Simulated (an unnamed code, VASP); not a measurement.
# One calculation of Mg3Ti, two programs

```
Ti Mg
1.0
     3.06740    0.00000    0.00000
     0.00000    5.04957    0.00000
     0.00000    0.00000    5.47464
Ti Mg
1 3
Direct
  0.49585 0.00173 0.16662
  0.49476 0.50105 0.84212
  0.99870 0.49358 0.32525
  0.99665 0.99736 0.67113
```

Change from the starting cell: atoms moved at random, drawn with an rms of 0.05 Å.

Alike in both runs: task single point; functional PBE; k mesh 9 × 5 × 5; occupations fermi-dirac, width 0.05 eV; no spin polarisation.

```csv
,VASP,unnamed code
version,VASP 6.6.1,unnamed code
potentials or method,"VASP PAW PBE potentials, release 64 (Ti_sv, Mg)",unnamed-code PAW
plane-wave cutoff (eV),520,420
valence electrons in the cell,18,42
```

The unnamed code gave:

| Item | Value |
| --- | --- |
| gap on the k mesh at the Fermi level (eV) | none |
| pressure (GPa) | -0.4 |
| largest component of the traceless stress (GPa) | 0.82 |
| rms of the force components (eV/Å) | 0.089 |

**Question.** Estimate VASP's values.

**Answer.** gap on the k mesh at the Fermi level (eV): none; pressure (GPa): -0.5; largest component of the traceless stress (GPa): 0.83; rms of the force components (eV/Å): 0.089.

Atom by atom the forces differ by 0.001 eV/Å (rms over components). A gap of «none» marks a metal or a gap that the smearing closes. The two sets of potentials don't hold the same shells in valence.

Time and hardware:

- unnamed code: 23 s of wall time on 2 threads of an Intel Xeon at 2.5 GHz (Skylake/Cascade Lake), started by `dft run input.yaml --threads 2 --pin off --max-ram 5120MiB --backend cpu --events-out ev --progress --plain --runs-dir out`.

Each time is that of a single run on a host shared with other jobs, which can slow it. A time includes anything else that the run computed. The unnamed code was a development build. These times show the scale of the cost.
